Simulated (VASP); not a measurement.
# Zr3N4: GW quasiparticle gap, part 2 of 3

How does the gap of Zr3N4 change from the starting functional to GW? The cell has space group I-43d. The start is a cell from a database of measured crystal structures.

VASP 6.6.1, plane waves and PAW; the level of theory is named at each step.

So far, gap on the k-mesh (eV): step 2 (ground state) 0.659.

## 3. Empty bands, SOC yes, program vasp ncl

Level of this step: PBE, spin-orbit coupling; plane waves and PAW (Zr_sv_GW, N_GW) (VASP).

The next step needs empty bands that the ground-state run didn't converge, so the Hamiltonian is diagonalised exactly for NBANDS bands, in a single step. LOPTICS writes the k-derivatives of the orbitals (WAVEDER), which give the long-wavelength limit of the screening.

INCAR

```
SYSTEM = Zr3N4
PREC = Accurate
ENCUT = 450
ISMEAR = 0
SIGMA = 0.01
LREAL = .FALSE.
GGA = PE
LNONCOLLINEAR = .TRUE.
MAGMOM = 0 0 0 0 0 0 0 0 0 0 0 0 0 0 0 0 0 0 0 0 0 0 0 0 0 0 0 0 0 0 0 0 0 0 0 0 0 0 0 0 0 0
NBANDS = 928
GGA_COMPAT = .FALSE.
LASPH = .TRUE.
LSORBIT = .TRUE.
LMAXMIX = 4
ALGO = Exact
NELM = 1
LWAVE = .TRUE.
LCHARG = .FALSE.
LOPTICS = .TRUE.
NEDOS = 1000
CSHIFT = 0.1
```

POSCAR

```
Zr3N4
1.0
   -3.3700000000      3.3700000000      3.3700000000
    3.3700000000     -3.3700000000      3.3700000000
    3.3700000000      3.3700000000     -3.3700000000
Zr N
6 8
Direct
    0.2500000000      0.6250000000      0.3750000000
    0.3750000000      0.2500000000      0.6250000000
    0.7500000000      0.8750000000      0.1250000000
    0.1250000000      0.7500000000      0.8750000000
    0.6250000000      0.3750000000      0.2500000000
    0.8750000000      0.1250000000      0.7500000000
    0.1260000000      0.1260000000      0.1260000000
    0.8740000000      0.5000000000      0.0000000000
    0.5000000000      0.0000000000      0.3740000000
    0.0000000000      0.8740000000      0.5000000000
    0.3740000000      0.5000000000      0.0000000000
    0.6260000000      0.6260000000      0.6260000000
    0.0000000000      0.3740000000      0.5000000000
    0.5000000000      0.0000000000      0.8740000000
```

KPOINTS

```
Automatic mesh
0
Gamma
4 4 4
0 0 0
```

The projector-augmented-wave data sets are Zr_sv_GW and N_GW (PBE family, release 64).

Started as:

```console
$ mpirun -np 16 vasp_ncl
```

The log of the run:

```text
[banner, memory and clock lines left out]
running   16 mpi-ranks, on    1 nodes
 distrk:  each k-point on   16 cores,    1 groups
 distr:  one band on    1 cores,   16 groups

 POSCAR found type information on POSCAR ZrN
 POSCAR found :  2 types and      14 ions
 [... a notice as in an earlier step ...]

 LDA part: xc-table for (Slater+PW92), standard interpolation
 found WAVECAR, reading the header
  number of bands has changed, file:   140 present:   928
  trying to continue reading WAVECAR, but it might fail
 POSCAR, INCAR and KPOINTS ok, starting setup
 FFT: planning ... GRIDC
 FFT: planning ... GRID_SOFT
 FFT: planning ... GRID
 reading WAVECAR
 random initialization beyond band          140
 the WAVECAR file was read successfully
 initial charge from wavefunction
 entering main loop
       N       E                     dE             d eps       ncg     rms          rms(c)
DIA:   1    -0.150233434170E+03   -0.15023E+03    0.00000E+00     0   0.000E+00
   1 F= -.15023343E+03 E0= -.15023343E+03  d E =-.283733E-51  mag=    -0.0000     0.0000    -0.0000
 writing wavefunctions
 optical routines
 imaginary and real dielectric function
 recalculating local potential from charge density
 direction            1
 direction            2
 direction            3
```

Wall time 9.4 min (16 MPI ranks of Intel Xeon 6975P-C (Granite Rapids), shared host); peak memory 15 GiB.

From OUTCAR (step 3):

```text
 Found     10 irreducible k-points:

   k-points           NKPTS =     10   k-points in BZ     NKDIM =     10   number of bands    NBANDS=    928

   NELECT =     112.0000    total number of electrons

 E-fermi :  10.5573

  Total        4.8921653      4.8921653      4.8921653     -0.0000000      0.0000000      0.0000000
  in kB       51.1990630     51.1990630     51.1990630     -0.0000000      0.0000000      0.0000000
  external PRESSURE =      51.1990630 kB  Pullay stress =       0.0000000 kB

 POSITION                                       TOTAL-FORCE (eV/Angst)
 -----------------------------------------------------------------------------------
      2.52750     -0.00000      1.68500         0.000000     -0.000000     -0.000000
      1.68500      2.52750      0.00000         0.000000     -0.000000     -0.000000
      0.84250     -0.00000      5.05500         0.000000     -0.000000     -0.000000
      5.05500      0.84250      0.00000         0.000000      0.000000     -0.000000
     -0.00000      1.68500      2.52750         0.000000     -0.000000     -0.000000
      0.00000      5.05500      0.84250         0.000000     -0.000000     -0.000000
      0.42462      0.42462      0.42462         0.190594      0.190594      0.190594
     -1.26038      1.26038      4.63038         0.190594     -0.190594     -0.190594
     -0.42462      2.94538      0.42462        -0.190594     -0.190594      0.190594
      4.63038     -1.26038      1.26038        -0.190594      0.190594     -0.190594
      0.42462     -0.42462      2.94538         0.190594     -0.190594     -0.190594
      2.10962      2.10962      2.10962         0.190594      0.190594      0.190594
      2.94538      0.42462     -0.42462        -0.190594      0.190594     -0.190594
      1.26038      4.63038     -1.26038        -0.190594     -0.190594      0.190594
 -----------------------------------------------------------------------------------
    total drift:                                0.000002      0.000002      0.000002

  FREE ENERGIE OF THE ION-ELECTRON SYSTEM (eV)
  ---------------------------------------------------
  free  energy   TOTEN  =      -150.2334341695 eV

  energy  without entropy=     -150.2334341695  energy(sigma->0) =     -150.23343417

 plasma frequency squared (from intraband transitions) (eV^2)
  --------------------------------------------------------------------------------------
       0.000       0.000      -0.000
       0.000       0.000      -0.000
      -0.000      -0.000       0.000

[... 16 parts as in an earlier step ...]
```

WAVECAR now holds 928 bands for 112 electrons. Its independent-particle dielectric tensor has xx, yy, zz = 12.6, 12.6, 12.6 on this mesh, which isn't tested for convergence in mesh or bands and lacks local fields.

## 4. G0W0

This step: G0W0 on PBE, spin-orbit coupling; plane waves and PAW (Zr_sv_GW, N_GW) (VASP 6.6.1).

One pass of GW corrects the levels to first order, with G and W from the starting orbitals.

INCAR: that of step 3 with these lines changed.

```diff
@@ -14,8 +14,9 @@
 LMAXMIX = 4
-ALGO = Exact
-NELM = 1
-LWAVE = .TRUE.
+ALGO = EVGW0
+NELMGW = 1
+ENCUTGW = 120
+NOMEGA = 48
+PRECFOCK = Fast
+NBANDSGW = 128
+LWAVE = .FALSE.
 LCHARG = .FALSE.
-LOPTICS = .TRUE.
-NEDOS = 1000
-CSHIFT = 0.1
```

POSCAR is that of step 3.

KPOINTS is that of step 3.

Started as:

```console
$ mpirun -np 16 vasp_ncl
```

The log of the run:

```text
[banner, memory and clock lines left out]
running   16 mpi-ranks, on    1 nodes
[...]
|                                                                             |
|           W    W    AA    RRRRR   N    N  II  N    N   GGGG   !!!           |
|           W    W   A  A   R    R  NN   N  II  NN   N  G    G  !!!           |
|           W    W  A    A  R    R  N N  N  II  N N  N  G       !!!           |
|           W WW W  AAAAAA  RRRRR   N  N N  II  N  N N  G  GGG   !            |
|           WW  WW  A    A  R   R   N   NN  II  N   NN  G    G                |
|           W    W  A    A  R    R  N    N  II  N    N   GGGG   !!!           |
|                                                                             |
|     For optimal performance we recommend to set                             |
|       NCORE = 2 up to number-of-cores-per-socket                            |
|     NCORE specifies how many cores store one orbital (NPAR=cpu/NCORE).      |
|     This setting can greatly improve the performance of VASP for DFT.       |
|     The default, NCORE=1 might be grossly inefficient on modern             |
|     multi-core architectures or massively parallel machines. Do your        |
|     Unfortunately you need to use the default for GW and RPA                |
|     calculations (for HF NCORE is supported but not extensively tested      |
|     yet).                                                                   |
|                                                                             |

|                                                                             |
|           W    W    AA    RRRRR   N    N  II  N    N   GGGG   !!!           |
|           W    W   A  A   R    R  NN   N  II  NN   N  G    G  !!!           |
|           W    W  A    A  R    R  N N  N  II  N N  N  G       !!!           |
|           W WW W  AAAAAA  RRRRR   N  N N  II  N  N N  G  GGG   !            |
|           WW  WW  A    A  R   R   N   NN  II  N   NN  G    G                |
|           W    W  A    A  R    R  N    N  II  N    N   GGGG   !!!           |
|                                                                             |
|     The default for ENCUTGWSOFT is different in this version of VASP.       |
|     please manually set ENCUTGWSOFT =120 in the INCAR file.                 |
|                                                                             |

 LDA part: xc-table for (Slater+PW92), standard interpolation
 found WAVECAR, reading the header
 POSCAR, INCAR and KPOINTS ok, starting setup
[...]
reading WAVECAR
 the WAVECAR file was read successfully
 initial charge from wavefunction
 available memory per node:     15.89 GB, setting MAXMEM to     16270

 The Fermi energy was updated, please check that it is located mid-gap
[...]
|                                                                             |
|     Automatic setting of frequency mesh for GW failed. Frequency mesh       |
|     properly not suitable for determining QP energies. Consider             |
|     increasing number of kpoints.                                           |
|                                                                             |

energies w=
    0.000    0.000    0.735    0.000    1.466    0.000    2.192    0.000
    2.908    0.000    3.615    0.000    4.309    0.000    4.991    0.000
    5.661    0.000    6.317    0.000    6.962    0.000    7.596    0.000
    8.222    0.000    8.840    0.000    9.453    0.000   10.063    0.000
   10.672    0.000   11.284    0.000   11.900    0.000   12.524    0.000
   13.159    0.000   13.809    0.000   14.478    0.000   15.171    0.000
   15.891    0.000   16.646    0.000   17.443    0.000   18.288    0.000
   19.193    0.000   20.168    0.000   21.230    0.000   22.393    0.000
   23.681    0.000   25.122    0.000   26.752    0.000   28.619    0.000
   30.785    0.000   33.339    0.000   36.403    0.000   40.156    0.000
   44.866    0.000   50.958    0.000   59.143    0.000   70.711    0.000
   88.269    0.000  118.000    0.000  178.984    0.000  373.602    0.000
 responsefunction array rank=     480
 LDA part: xc-table for (Slater+PW92), standard interpolation

 min. memory requirement per mpi rank   1115.6 MB, per node  17849.5 MB

 allocating   3 responsefunctions rank=   480
 shmem allocating  48 responsefunctions rank=   480
 response function shared by NCSHMEM nodes    1
 Doing            3  frequencies on each core in blocks of           48
NQ=   1    0.0000    0.0000    0.0000,
|.........|.........|.........|.........|.........|.........|.........|.........
 performed      14073000 updates of chi_q(r,r)
 total number of BLAS operations      23720.75 Gflops
NQ=   2    0.2500    0.0000    0.0000,
|.........|.........|.........|.........|.........|.........|.........|.........
 performed      38124000 updates of chi_q(r,r)
 total number of BLAS operations      63906.16 Gflops
NQ=   3    0.5000    0.0000    0.0000,
|.........|.........|.........|.........|.........|.........|.........|.........
 performed      58374000 updates of chi_q(r,r)
 total number of BLAS operations      95843.18 Gflops
NQ=   4    0.2500    0.2500    0.0000,
|.........|.........|.........|.........|.........|.........|.........|.........
 performed      85276000 updates of chi_q(r,r)
 total number of BLAS operations     141383.78 Gflops
NQ=   5   -0.2500   -0.2500    0.0000,
|.........|.........|.........|.........|.........|.........|.........|.........
 performed     112178000 updates of chi_q(r,r)
 total number of BLAS operations     186924.38 Gflops
NQ=   6    0.2500    0.2500    0.2500,
|.........|.........|.........|.........|.........|.........|.........|.........
 performed     126251000 updates of chi_q(r,r)
 total number of BLAS operations     210336.07 Gflops
NQ=   7   -0.2500   -0.2500   -0.2500,
|.........|.........|.........|.........|.........|.........|.........|.........
 performed     140324000 updates of chi_q(r,r)
 total number of BLAS operations     233747.76 Gflops
NQ=   8   -0.2500    0.2500    0.2500,
|.........|.........|.........|.........|.........|.........|.........|.........
 performed     160574000 updates of chi_q(r,r)
 total number of BLAS operations     265397.70 Gflops
NQ=   9    0.5000    0.5000    0.2500,
[key lines of the parts left out:]
E-fermi :  10.7818
```

The job ended after 1.5 h (16 MPI ranks).

The run was cut off at its time limit.

More ranks or a longer limit would be the way on.

## 5. Another starting point

This step: PBE; plane waves and PAW (Zr_sv_GW, N_GW) (VASP 6.6.1).

To see what spin-orbit coupling does, the chain is made again without it, in the collinear program, without LASPH and GGA_COMPAT = .FALSE. where the first chain set them, and with about half as many bands, since a spinor band holds one electron. A small SIGMA keeps every occupation at zero or full.

INCAR

```
SYSTEM = Zr3N4
PREC = Accurate
ENCUT = 450
EDIFF = 1E-08
NELM = 100
ISMEAR = 0
SIGMA = 0.01
LREAL = .FALSE.
ALGO = Normal
GGA = PE
NBANDS = 70
LORBIT = 11
LWAVE = .TRUE.
LCHARG = .FALSE.
KPAR = 8
```

POSCAR is that of step 4.

KPOINTS is that of step 4.

Started as:

```console
$ mpirun -np 16 vasp_std
```

The log of the run:

```text
[banner, memory and clock lines left out]
running   16 mpi-ranks, on    1 nodes
 distrk:  each k-point on    2 cores,    8 groups
 distr:  one band on    1 cores,    2 groups

 POSCAR found type information on POSCAR ZrN
 POSCAR found :  2 types and      14 ions
 [... a notice as in an earlier step ...]

 LDA part: xc-table for (Slater+PW92), standard interpolation
 POSCAR, INCAR and KPOINTS ok, starting setup
 FFT: planning ... GRIDC
 FFT: planning ... GRID_SOFT
 FFT: planning ... GRID
 WAVECAR not read
 entering main loop
       N       E                     dE             d eps       ncg     rms          rms(c)
DAV:   1     0.105637278887E+04    0.10564E+04   -0.58384E+04  1120   0.148E+03
DAV:   2    -0.802724702756E+02   -0.11366E+04   -0.10793E+04  1688   0.608E+02
DAV:   3    -0.184336392627E+03   -0.10406E+03   -0.10311E+03  1496   0.173E+02
DAV:   4    -0.188547320131E+03   -0.42109E+01   -0.41955E+01  1624   0.436E+01
DAV:   5    -0.188677303254E+03   -0.12998E+00   -0.12969E+00  1560   0.614E+00    0.339E+01
DAV:   6    -0.150043957901E+03    0.38633E+02   -0.21027E+02  1514   0.581E+01    0.122E+01
DAV:   7    -0.149707154044E+03    0.33680E+00   -0.16226E+01  1544   0.237E+01    0.600E+00
DAV:   8    -0.149483865457E+03    0.22329E+00   -0.17352E+00  1552   0.765E+00    0.154E+00
DAV:   9    -0.149446287240E+03    0.37578E-01   -0.40387E-01  1576   0.224E+00    0.495E-01
DAV:  10    -0.149448264392E+03   -0.19772E-02   -0.97246E-02  1552   0.162E+00    0.377E-01
DAV:  11    -0.149442941951E+03    0.53224E-02   -0.13551E-02  1544   0.587E-01    0.103E-01
DAV:  12    -0.149442963600E+03   -0.21649E-04   -0.52642E-03  1528   0.271E-01    0.537E-02
DAV:  13    -0.149442907319E+03    0.56281E-04   -0.37956E-04  1528   0.114E-01    0.160E-02
DAV:  14    -0.149442908298E+03   -0.97857E-06   -0.20992E-05  1608   0.235E-02    0.575E-03
DAV:  15    -0.149442908600E+03   -0.30219E-06   -0.16107E-06  1600   0.629E-03    0.213E-03
DAV:  16    -0.149442908781E+03   -0.18115E-06   -0.30869E-07  1632   0.272E-03    0.110E-03
DAV:  17    -0.149442908812E+03   -0.30797E-07   -0.17813E-07  1344   0.146E-03    0.142E-04
DAV:  18    -0.149442908839E+03   -0.26754E-07   -0.91916E-09   896   0.760E-04    0.132E-04
DAV:  19    -0.149442908854E+03   -0.15407E-07   -0.25809E-09   888   0.423E-04    0.786E-05
DAV:  20    -0.149442908854E+03    0.20736E-09   -0.12435E-09   896   0.225E-04
   1 F= -.14944291E+03 E0= -.14944291E+03  d E =-.251045E-26
 writing wavefunctions
```

The job ended after 14 s (16 MPI ranks; peak memory 3.8 GiB; 3.6 min of CPU time).

From OUTCAR (step 5):

```text
 Found      8 irreducible k-points:

   k-points           NKPTS =      8   k-points in BZ     NKDIM =      8   number of bands    NBANDS=     70

   NELECT =     112.0000    total number of electrons

 E-fermi :  10.5007

 k-point     1 :       0.0000    0.0000    0.0000
  band No.  band energies     occupation
    ...
     52       9.1809      2.00000
     53       9.1809      2.00000
     54      10.4279      2.00000
     55      10.4279      2.00000
     56      10.4279      2.00000
     57      11.1134      0.00000
     58      11.1134      0.00000
     59      11.9272      0.00000
     60      11.9272      0.00000
     61      11.9272      0.00000
    ...

 k-point     2 :       0.2500    0.0000    0.0000
  band No.  band energies     occupation
    ...
     52       8.6053      2.00000
     53       9.1434      2.00000
     54       9.5337      2.00000
     55       9.9052      2.00000
     56      10.1253      2.00000
     57      11.8328      0.00000
     58      11.9422      0.00000
     59      12.4550      0.00000
     60      12.4701      0.00000
     61      12.6887      0.00000
    ...

  Total        4.9914582      4.9914582      4.9914582      0.0000000      0.0000000     -0.0000000
  in kB       52.2382152     52.2382152     52.2382152      0.0000000      0.0000000     -0.0000000
  external PRESSURE =      52.2382152 kB  Pullay stress =       0.0000000 kB

 POSITION                                       TOTAL-FORCE (eV/Angst)
 -----------------------------------------------------------------------------------
      2.52750     -0.00000      1.68500         0.000000     -0.000000     -0.000000
      1.68500      2.52750      0.00000         0.000000     -0.000000     -0.000000
      0.84250     -0.00000      5.05500         0.000000     -0.000000     -0.000000
      5.05500      0.84250      0.00000         0.000000     -0.000000     -0.000000
     -0.00000      1.68500      2.52750         0.000000     -0.000000     -0.000000
      0.00000      5.05500      0.84250         0.000000     -0.000000     -0.000000
      0.42462      0.42462      0.42462         0.192084      0.192084      0.192084
     -1.26038      1.26038      4.63038         0.192084     -0.192084     -0.192084
     -0.42462      2.94538      0.42462        -0.192084     -0.192084      0.192084
      4.63038     -1.26038      1.26038        -0.192084      0.192084     -0.192084
      0.42462     -0.42462      2.94538         0.192084     -0.192084     -0.192084
      2.10962      2.10962      2.10962         0.192084      0.192084      0.192084
      2.94538      0.42462     -0.42462        -0.192084      0.192084     -0.192084
      1.26038      4.63038     -1.26038        -0.192084     -0.192084      0.192084
 -----------------------------------------------------------------------------------
    total drift:                                0.000001      0.000001      0.000002

  FREE ENERGIE OF THE ION-ELECTRON SYSTEM (eV)
  ---------------------------------------------------
  free  energy   TOTEN  =      -149.4429088539 eV

  energy  without entropy=     -149.4429088539  energy(sigma->0) =     -149.44290885

 total charge
# of ion       s       p       d       f       tot
--------------------------------------------------
    1        2.272   5.776   1.028   0.034   9.110
    2        2.272   5.776   1.028   0.034   9.110
    3        2.272   5.776   1.028   0.034   9.110
    4        2.272   5.776   1.028   0.034   9.110
    5        2.272   5.776   1.028   0.034   9.110
    6        2.272   5.776   1.028   0.034   9.110
    7        1.229   2.420   0.000   0.000   3.649
    8        1.229   2.420   0.000   0.000   3.649
    9        1.229   2.420   0.000   0.000   3.649
   10        1.229   2.420   0.000   0.000   3.649
   11        1.229   2.420   0.000   0.000   3.649
   12        1.229   2.420   0.000   0.000   3.649
   13        1.229   2.420   0.000   0.000   3.649
   14        1.229   2.420   0.000   0.000   3.649
--------------------------------------------------
tot         23.463  54.020   6.165   0.204  83.852

[... 7 parts as in an earlier step ...]

[... 6 further parts left out ...]
```

Numbers from this step:

```
free energy (TOTEN)            : -149.4429 eV
Fermi energy                   : 10.50 eV
pressure                       : 5.224 GPa
gap on the k-mesh              : 0.6855 eV
least direct gap on the k-mesh : 0.6855 eV
```

The run ends at a pressure of 5.22 GPa, with forces up to 0.33 eV/Å.

(Continued in part 3 of 3.)

[Lines on the potential files, build, host, timing and source positions are cut from VASP's logs without a mark.]

[Logs are printed without paths, hosts, clocks, repeated set-up lines and the standing remarks that a program may print on its own settings, such as how far it seeks lower states.]

[Hosts, paths, dates, database ids (printed as entryN), source tags and the programs' standing remarks are cut or masked in the printed files.]

[Pressures printed for these runs are not shown converged in the cutoff: they can be off by several GPa and have the wrong sign.]

[In band tables of VASP the shares of atoms and orbitals are scaled to a sum of 1 inside the atoms' spheres.]
